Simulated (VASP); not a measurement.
## Relaxed cell of NbB2: a test of cutoff and mesh

How far does the relaxed cell of NbB2 depend on cutoff and k mesh? The starting structure is a measured crystal structure from the Crystallography Open Database.

Calculated with VASP 6.6.1; Kohn-Sham DFT with plane waves and PAW; PBEsol.

## Step 1: The starting structure

The structure is hexagonal, space group P6/mmm (No. 191). The conventional cell has a = 3.110 Å, b = 3.110 Å, c = 3.270 Å, α = 90.00°, β = 90.00°, γ = 120.00°. Nb has 12 B at 2.43 Å nearest. B has 3 B at 1.80 Å and 6 Nb at 2.43 Å nearest. Farther neighbours are not listed.

As a file:

```xyz
3
Lattice="3.1100 0.0000 0.0000 -1.5550 2.6933 0.0000 0.0000 0.0000 3.2700" Properties=species:S:1:pos:R:3 pbc="T T T"
Nb    0.0000    0.0000    0.0000
B     1.5550    0.8978    1.6350
B     0.0000    1.7956    1.6350
```

## Step 2: Reference relaxation

The input, INCAR:

```
SYSTEM = NbB2
PREC = Accurate
ENCUT = 450
EDIFF = 1E-06
NELM = 100
ISMEAR = 0
SIGMA = 0.03
LREAL = .FALSE.
ALGO = Normal
GGA = PS
NBANDS = 15
LORBIT = 11
LWAVE = .FALSE.
LCHARG = .FALSE.
KPAR = 2
IBRION = 2
NSW = 50
ISIF = 3
EDIFFG = -0.01
```

The input, POSCAR:

```
NbB2
1.0
    3.1100000000      0.0000000000      0.0000000000
   -1.5550000000      2.6933390058      0.0000000000
    0.0000000000      0.0000000000      3.2700000000
Nb B
1 2
Direct
    0.0000000000      0.0000000000      0.0000000000
    0.6666666667      0.3333333333      0.5000000000
    0.3333333333      0.6666666667      0.5000000000
```

The input, KPOINTS:

```
Automatic mesh
0
Gamma
8 8 6
0 0 0
```

Potentials, in the order of the species: Nb_sv and B (PBE family, release 64).

Launch:

```console
mpirun -np 2 vasp_std
```

What it wrote:

```text
[banner, memory and clock lines left out]
running    2 mpi-ranks, on    1 nodes
 distrk:  each k-point on    1 cores,    2 groups
 distr:  one band on    1 cores,    1 groups

 POSCAR found type information on POSCAR NbB
 POSCAR found :  2 types and       3 ions
|                                                                             |
|               ----> ADVICE to this user running VASP <----                  |
|                                                                             |
|     You enforced a specific xc type in the INCAR file but a different       |
|     [... a line on the potential file left out ...]
|     I HOPE YOU KNOW WHAT YOU ARE DOING!                                     |
|                                                                             |

 LDA part: xc-table for (Slater+PW92), standard interpolation
 POSCAR, INCAR and KPOINTS ok, starting setup
 FFT: planning ... GRIDC
 FFT: planning ... GRID_SOFT
 FFT: planning ... GRID
 WAVECAR not read
 entering main loop
       N       E                     dE             d eps       ncg     rms          rms(c)
DAV:   1     0.123713655639E+03    0.12371E+03   -0.92742E+03  1200   0.112E+03
DAV:   2    -0.244741826659E+02   -0.14819E+03   -0.14402E+03  1445   0.387E+02
DAV:   3    -0.303709724131E+02   -0.58968E+01   -0.56839E+01  1909   0.636E+01
DAV:   4    -0.305730015588E+02   -0.20203E+00   -0.20194E+00  1574   0.115E+01
DAV:   5    -0.305786352355E+02   -0.56337E-02   -0.56329E-02  1928   0.173E+00    0.122E+01
DAV:   6    -0.273635793300E+02    0.32151E+01   -0.12650E+01  1934   0.273E+01    0.306E+00
DAV:   7    -0.273792165264E+02   -0.15637E-01   -0.42348E-01  1475   0.577E+00    0.204E+00
DAV:   8    -0.273773933933E+02    0.18231E-02   -0.47308E-02  2227   0.175E+00    0.308E-01
DAV:   9    -0.273773831948E+02    0.10199E-04   -0.29260E-03  1654   0.488E-01    0.117E-01
DAV:  10    -0.273772634273E+02    0.11977E-03   -0.67051E-04  1692   0.243E-01    0.434E-02
DAV:  11    -0.273772519656E+02    0.11462E-04   -0.96357E-05  1671   0.114E-01    0.219E-02
DAV:  12    -0.273772438772E+02    0.80884E-05   -0.25622E-05  1716   0.449E-02    0.275E-03
DAV:  13    -0.273772439916E+02   -0.11442E-06   -0.11676E-06   975   0.109E-02
   1 F= -.27377244E+02 E0= -.27376064E+02  d E =-.273772E+02
[...]
2 F= -.27378744E+02 E0= -.27377965E+02  d E =-.149987E-02
[...]
3 F= -.27379098E+02 E0= -.27378183E+02  d E =-.185354E-02
[...]
4 F= -.27380080E+02 E0= -.27379640E+02  d E =-.982354E-03
[...]
5 F= -.27380122E+02 E0= -.27379605E+02  d E =-.102445E-02
[...]
6 F= -.27380125E+02 E0= -.27379537E+02  d E =-.335335E-05
 trial-energy change:   -0.000003  1 .order   -0.000000   -0.000133    0.000133
 step:   0.4552(harm=  0.4552)  dis= 0.00000  next Energy=   -27.380155 (dE=-0.334E-04)
 bond charge predicted
       N       E                     dE             d eps       ncg     rms          rms(c)
DAV:   1    -0.273803297082E+02   -0.20427E-03   -0.55810E-03  1515   0.964E-01    0.100E-01
DAV:   2    -0.273801797605E+02    0.14995E-03   -0.68881E-04  1697   0.312E-01    0.345E-02
DAV:   3    -0.273801558480E+02    0.23913E-04   -0.58028E-05  1813   0.629E-02    0.141E-02
DAV:   4    -0.273801550456E+02    0.80236E-06   -0.27446E-05  2111   0.402E-02    0.112E-02
DAV:   5    -0.273801566754E+02   -0.16298E-05   -0.82919E-07  1060   0.857E-03    0.663E-03
DAV:   6    -0.273801587567E+02   -0.20814E-05   -0.31021E-06  1718   0.116E-02    0.134E-03
DAV:   7    -0.273801588236E+02   -0.66862E-07   -0.18707E-07   649   0.430E-03
   7 F= -.27380159E+02 E0= -.27379606E+02  d E =-.368453E-04
 curvature:  -0.27 expect dE=-0.673E-07 dE for cont linesearch -0.765E-08
 trial: gam=-0.02582 g(F)=  0.175E-48 g(S)=  0.252E-06 ort = 0.222E-05 (trialstep = 0.819E+00)
 search vector abs. value=  0.252E-06
 reached required accuracy - stopping structural energy minimisation
```

Wall time 11 s (2 MPI ranks of Intel Xeon 6975P-C (Granite Rapids), shared host); peak memory 0.26 GiB; 21 s of CPU time.

Lines that name or quote the potential files are left out of all logs, and their timing lines are given in words.

From OUTCAR (step 2):

```text
ion  position               nearest neighbor table
   1  0.000  0.000  0.000-   2 2.43   3 2.43   2 2.43   3 2.43   2 2.43   2 2.43   3 2.43   3 2.43
                             2 2.43   2 2.43   3 2.43   3 2.43
   2  0.667  0.333  0.500-   3 1.80   3 1.80   3 1.80   1 2.43   1 2.43   1 2.43   1 2.43   1 2.43
                             1 2.43
   3  0.333  0.667  0.500-   2 1.80   2 1.80   2 1.80   1 2.43   1 2.43   1 2.43   1 2.43   1 2.43
                             1 2.43

  LATTYP: Found a hexagonal cell.
 ALAT       =     3.1100000000
 C/A-ratio  =     1.0514469453

 Subroutine GETGRP returns: Found 24 space group operations
 (whereof 24 operations were pure point group operations)

The static configuration has the point symmetry D_6h.

 Found     40 irreducible k-points:

   k-points           NKPTS =     40   k-points in BZ     NKDIM =     40   number of bands    NBANDS=     15

   dimension x,y,z NGX =    24 NGY =   24 NGZ =   24
   dimension x,y,z NGXF=    48 NGYF=   48 NGZF=   48

   ENCUT  =  450.0 eV  33.07 Ry    5.75 a.u.   5.38  5.38  5.66*2*pi/ulx,y,z

   NELECT =      19.0000    total number of electrons

 k-points in reciprocal lattice and weights: Automatic mesh
   0.00000000  0.00000000  0.00000000       0.003
   0.12500000 -0.00000000  0.00000000       0.016
   0.25000000 -0.00000000  0.00000000       0.016
   0.37500000 -0.00000000  0.00000000       0.016
   0.50000000 -0.00000000  0.00000000       0.008
   0.12500000  0.12500000  0.00000000       0.016
   0.25000000  0.12500000  0.00000000       0.031
   0.37500000  0.12500000  0.00000000       0.031
   0.25000000  0.25000000  0.00000000       0.016
[...]
0.25000000  0.25000000  0.50000000       0.016
   0.37500000  0.25000000  0.50000000       0.016

 average (electrostatic) potential at core
       1 -76.5045       2 -20.7921       3 -20.7921

 E-fermi :  12.6955

 k-point     1 :       0.0000    0.0000    0.0000
  band No.  band energies     occupation
    ...
      5      -1.7121      2.00000
      6       8.2407      2.00000
      7       8.2407      2.00000
      8       8.2729      2.00000
      9       9.5118      2.00000
     10      13.9133      0.00000
     11      13.9133      0.00000
     12      15.8529      0.00000
     13      15.8529      0.00000
     14      16.9238      0.00000
    ...

 k-point     2 :       0.1250   -0.0000    0.0000
  band No.  band energies     occupation
    ...
      5      -1.3910      2.00000
      6       7.4865      2.00000
      7       8.3322      2.00000
      8       8.5000      2.00000
      9       9.0166      2.00000
     10      13.7576      0.00000
     11      14.4217      0.00000
     12      14.6264      0.00000
     13      14.8281      0.00000
     14      18.0251      0.00000
    ...

 k-point     3 :       0.2500   -0.0000    0.0000
  band No.  band energies     occupation
    ...
      5      -0.4999      2.00000
      6       5.9168      2.00000
      7       8.1889      2.00000
      8       8.4472      2.00000
      9       8.7344      2.00000
     10      13.4101      0.00000
     11      13.5547      0.00000
     12      14.4064      0.00000
     13      15.3272      0.00000
     14      18.6804      0.00000
    ...

  Total        0.0010518      0.0010518      0.0036711      0.0000000      0.0000000      0.0000000
  in kB        0.0617406      0.0617406      0.2154931      0.0000000      0.0000000      0.0000000
  external PRESSURE =       0.1129914 kB  Pullay stress =       0.0000000 kB

  energy-cutoff  :      450.00
  volume of cell :       27.29
      direct lattice vectors                 reciprocal lattice vectors
     3.093170162 -0.000000000  0.000000000     0.323292916  0.186653252  0.000000000
    -1.546585081  2.678763939  0.000000000    -0.000000000  0.373306504  0.000000000
    -0.000000000 -0.000000000  3.294081679    -0.000000000 -0.000000000  0.303574743

 POSITION                                       TOTAL-FORCE (eV/Angst)
 -----------------------------------------------------------------------------------
      0.00000     -0.00000      0.00000         0.000000      0.000000      0.000000
      1.54659      0.89292      1.64704        -0.000000      0.000000     -0.000000
     -0.00000      1.78584      1.64704         0.000000     -0.000000     -0.000000
 -----------------------------------------------------------------------------------
    total drift:                               -0.000000      0.000000      0.000000

  FREE ENERGIE OF THE ION-ELECTRON SYSTEM (eV)
  ---------------------------------------------------
  free  energy   TOTEN  =       -27.3801588236 eV

  energy  without entropy=      -27.3790540858  energy(sigma->0) =      -27.37960645

 reached required accuracy - stopping structural energy minimisation

 total charge
# of ion       s       p       d       tot
------------------------------------------
    1        2.153   6.058   2.580  10.790
    2        0.666   1.303   0.000   1.969
    3        0.666   1.303   0.000   1.969
--------------------------------------------------
tot          3.484   8.664   2.580  14.728

[... 3 further parts left out ...]
```

CONTCAR:

```
NbB2
   1.00000000000000
     3.0931701624247987   -0.0000000000000000    0.0000000000000000
    -1.5465850812123993    2.6787639389178164    0.0000000000000000
    -0.0000000000000000   -0.0000000000000000    3.2940816793252568
  Nb              B
     1     2
Direct
     0.0000000000000000    0.0000000000000000    0.0000000000000000
     0.6666666667000030    0.3333333332999970    0.5000000000000000
     0.3333333332999970    0.6666666667000030    0.5000000000000000
```

This run has no spin polarisation. Its electron count is odd, so without a moment it is a metal by construction. The run shows no gap at this level; if that holds and bands cross the Fermi level widely, this k-mesh is coarse for it. The PAW data sets were made with PBE, which is usual practice but a small mismatch for other functionals. The run keeps the 24 symmetry operations of its start, so it cannot find a distortion of lower symmetry.

The reference relaxation ends at 9.098 Å³ an atom.

## Step 3: Relaxation with a cutoff of 320 eV

Against step 2 the input has ENCUT = 320.

INCAR, as its differences from that of step 2:

```diff
@@ -2,3 +2,3 @@
 PREC = Accurate
-ENCUT = 450
+ENCUT = 320
 EDIFF = 1E-06
```

POSCAR is that of step 2.

KPOINTS is that of step 2.

Launch:

```console
mpirun -np 2 vasp_std
```

What it wrote:

```text
[banner, memory and clock lines left out]
running    2 mpi-ranks, on    1 nodes
[...]
[... a notice as in an earlier step ...]

 LDA part: xc-table for (Slater+PW92), standard interpolation
 POSCAR, INCAR and KPOINTS ok, starting setup
[...]
entering main loop
       N       E                     dE             d eps       ncg     rms          rms(c)
DAV:   1     0.868158761628E+02    0.86816E+02   -0.75140E+03  1200   0.870E+02
DAV:   2    -0.270759345959E+02   -0.11389E+03   -0.11128E+03  1592   0.316E+02
DAV:   3    -0.304349252675E+02   -0.33590E+01   -0.33045E+01  1863   0.462E+01
DAV:   4    -0.305571871570E+02   -0.12226E+00   -0.12222E+00  1521   0.855E+00
[...]
DAV:  11    -0.273608074506E+02    0.10461E-05   -0.69775E-05  1832   0.844E-02    0.188E-02
DAV:  12    -0.273608022351E+02    0.52155E-05   -0.18796E-05  1766   0.361E-02    0.182E-03
DAV:  13    -0.273608028067E+02   -0.57156E-06   -0.13073E-06  1003   0.907E-03
   1 F= -.27360803E+02 E0= -.27359615E+02  d E =-.273608E+02
[... from here on, the cycles between the ionic steps are left out ...]
   2 F= -.27360913E+02 E0= -.27360159E+02  d E =-.110457E-03
   3 F= -.27363365E+02 E0= -.27362377E+02  d E =-.256230E-02
   4 F= -.27364580E+02 E0= -.27363978E+02  d E =-.121465E-02
   5 F= -.27364597E+02 E0= -.27364067E+02  d E =-.123222E-02
   6 F= -.27364598E+02 E0= -.27364057E+02  d E =-.123327E-02
   7 F= -.27364598E+02 E0= -.27364047E+02  d E =-.123299E-02
   8 F= -.27364578E+02 E0= -.27363983E+02  d E =0.205460E-04
   9 F= -.27364623E+02 E0= -.27364053E+02  d E =-.244595E-04
[...]
reached required accuracy - stopping structural energy minimisation
```

It took 9.4 s on 2 MPI ranks; peak memory 0.24 GiB; 17 s of CPU time.

OUTCAR, selected parts (step 3):

```text
  Total       -0.0022594     -0.0022594      0.0059762      0.0000000      0.0000000      0.0000000
  in kB       -0.1330346     -0.1330346      0.3518826      0.0000000      0.0000000      0.0000000
  external PRESSURE =       0.0286044 kB  Pullay stress =       0.0000000 kB

 POSITION                                       TOTAL-FORCE (eV/Angst)
 -----------------------------------------------------------------------------------
      0.00000      0.00000      0.00000         0.000000      0.000000      0.000000
      1.54512      0.89208      1.64509        -0.000000      0.000000      0.000000
     -0.00000      1.78415      1.64509         0.000000     -0.000000     -0.000000
 -----------------------------------------------------------------------------------
    total drift:                               -0.000000      0.000000     -0.000000

  FREE ENERGIE OF THE ION-ELECTRON SYSTEM (eV)
  ---------------------------------------------------
  free  energy   TOTEN  =       -27.3646225548 eV

  energy  without entropy=      -27.3634829977  energy(sigma->0) =      -27.36405278

[... 2 parts as in an earlier step ...]

[... 2 further parts left out ...]
[key lines of the parts left out:]
E-fermi :  12.7430
```

Logs of long relaxations may skip ionic steps without a mark.

With a cutoff of 320 eV the cell ends at 9.070 Å³ an atom, -0.31 % from the reference.

## Step 4: Relaxation with a 4×4×4 mesh

Against step 2 the input has a 4×4×4 mesh.

INCAR, as its differences from that of step 3:

```diff
@@ -2,3 +2,3 @@
 PREC = Accurate
-ENCUT = 320
+ENCUT = 450
 EDIFF = 1E-06
```

POSCAR is that of step 3.

The input, KPOINTS:

```
Automatic mesh
0
Gamma
4 4 4
0 0 0
```

Launch:

```console
mpirun -np 2 vasp_std
```

What it wrote:

```text
[... set-up lines as in an earlier step ...]
 entering main loop
       N       E                     dE             d eps       ncg     rms          rms(c)
DAV:   1     0.123437546070E+03    0.12344E+03   -0.93331E+03   360   0.112E+03
DAV:   2    -0.241441060100E+02   -0.14758E+03   -0.14418E+03   430   0.386E+02
DAV:   3    -0.301026389444E+02   -0.59585E+01   -0.58649E+01   553   0.669E+01
DAV:   4    -0.304620747589E+02   -0.35944E+00   -0.35918E+00   516   0.153E+01
[...]
DAV:  10    -0.272415984206E+02    0.35861E-04   -0.37799E-04   446   0.187E-01    0.391E-02
DAV:  11    -0.272415953083E+02    0.31124E-05   -0.58174E-05   482   0.711E-02    0.144E-02
DAV:  12    -0.272415949999E+02    0.30839E-06   -0.41233E-06   433   0.237E-02
   1 F= -.27241595E+02 E0= -.27240985E+02  d E =-.272416E+02
[...]
2 F= -.27252542E+02 E0= -.27251932E+02  d E =-.109466E-01
[...]
3 F= -.27253494E+02 E0= -.27252884E+02  d E =-.118992E-01
[...]
4 F= -.27253486E+02 E0= -.27252876E+02  d E =0.830648E-05
[...]
5 F= -.27253502E+02 E0= -.27252892E+02  d E =-.786900E-05
[...]
reached required accuracy - stopping structural energy minimisation
```

Wall time 4 s (2 MPI ranks); peak memory 0.25 GiB.

From OUTCAR (step 4):

```text
  Total        0.0121414      0.0121414      0.0118281      0.0000000      0.0000000      0.0000000
  in kB        0.7122903      0.7122903      0.6939069      0.0000000      0.0000000      0.0000000
  external PRESSURE =       0.7061625 kB  Pullay stress =       0.0000000 kB

 POSITION                                       TOTAL-FORCE (eV/Angst)
 -----------------------------------------------------------------------------------
     -0.00000     -0.00000      0.00000        -0.000000      0.000000      0.000000
      1.56447      0.90324      1.61054        -0.000000     -0.000000     -0.000000
     -0.00000      1.80649      1.61054         0.000000     -0.000000      0.000000
 -----------------------------------------------------------------------------------
    total drift:                                0.000000     -0.000000     -0.000000

  FREE ENERGIE OF THE ION-ELECTRON SYSTEM (eV)
  ---------------------------------------------------
  free  energy   TOTEN  =       -27.2535020481 eV

  energy  without entropy=      -27.2522824519  energy(sigma->0) =      -27.25289225

[... 1 part as in an earlier step ...]

[... 3 further parts left out ...]
[key lines of the parts left out:]
E-fermi :  12.8004
```

With a 4×4×4 mesh the cell ends at 9.103 Å³ an atom, +0.06 % from the reference, a by +1.2 % and c by -2.2 %.

[end of part 1 of 2]

[Lines on the potential files, build, host, timing and source positions are cut from VASP's logs without a mark.]

[Logs are printed without paths, hosts, clocks, repeated set-up lines and the standing remarks that a program may print on its own settings, such as how far it seeks lower states.]

[Hosts, paths, dates, database ids (printed as entryN), source tags and the programs' standing remarks are cut or masked in the printed files.]
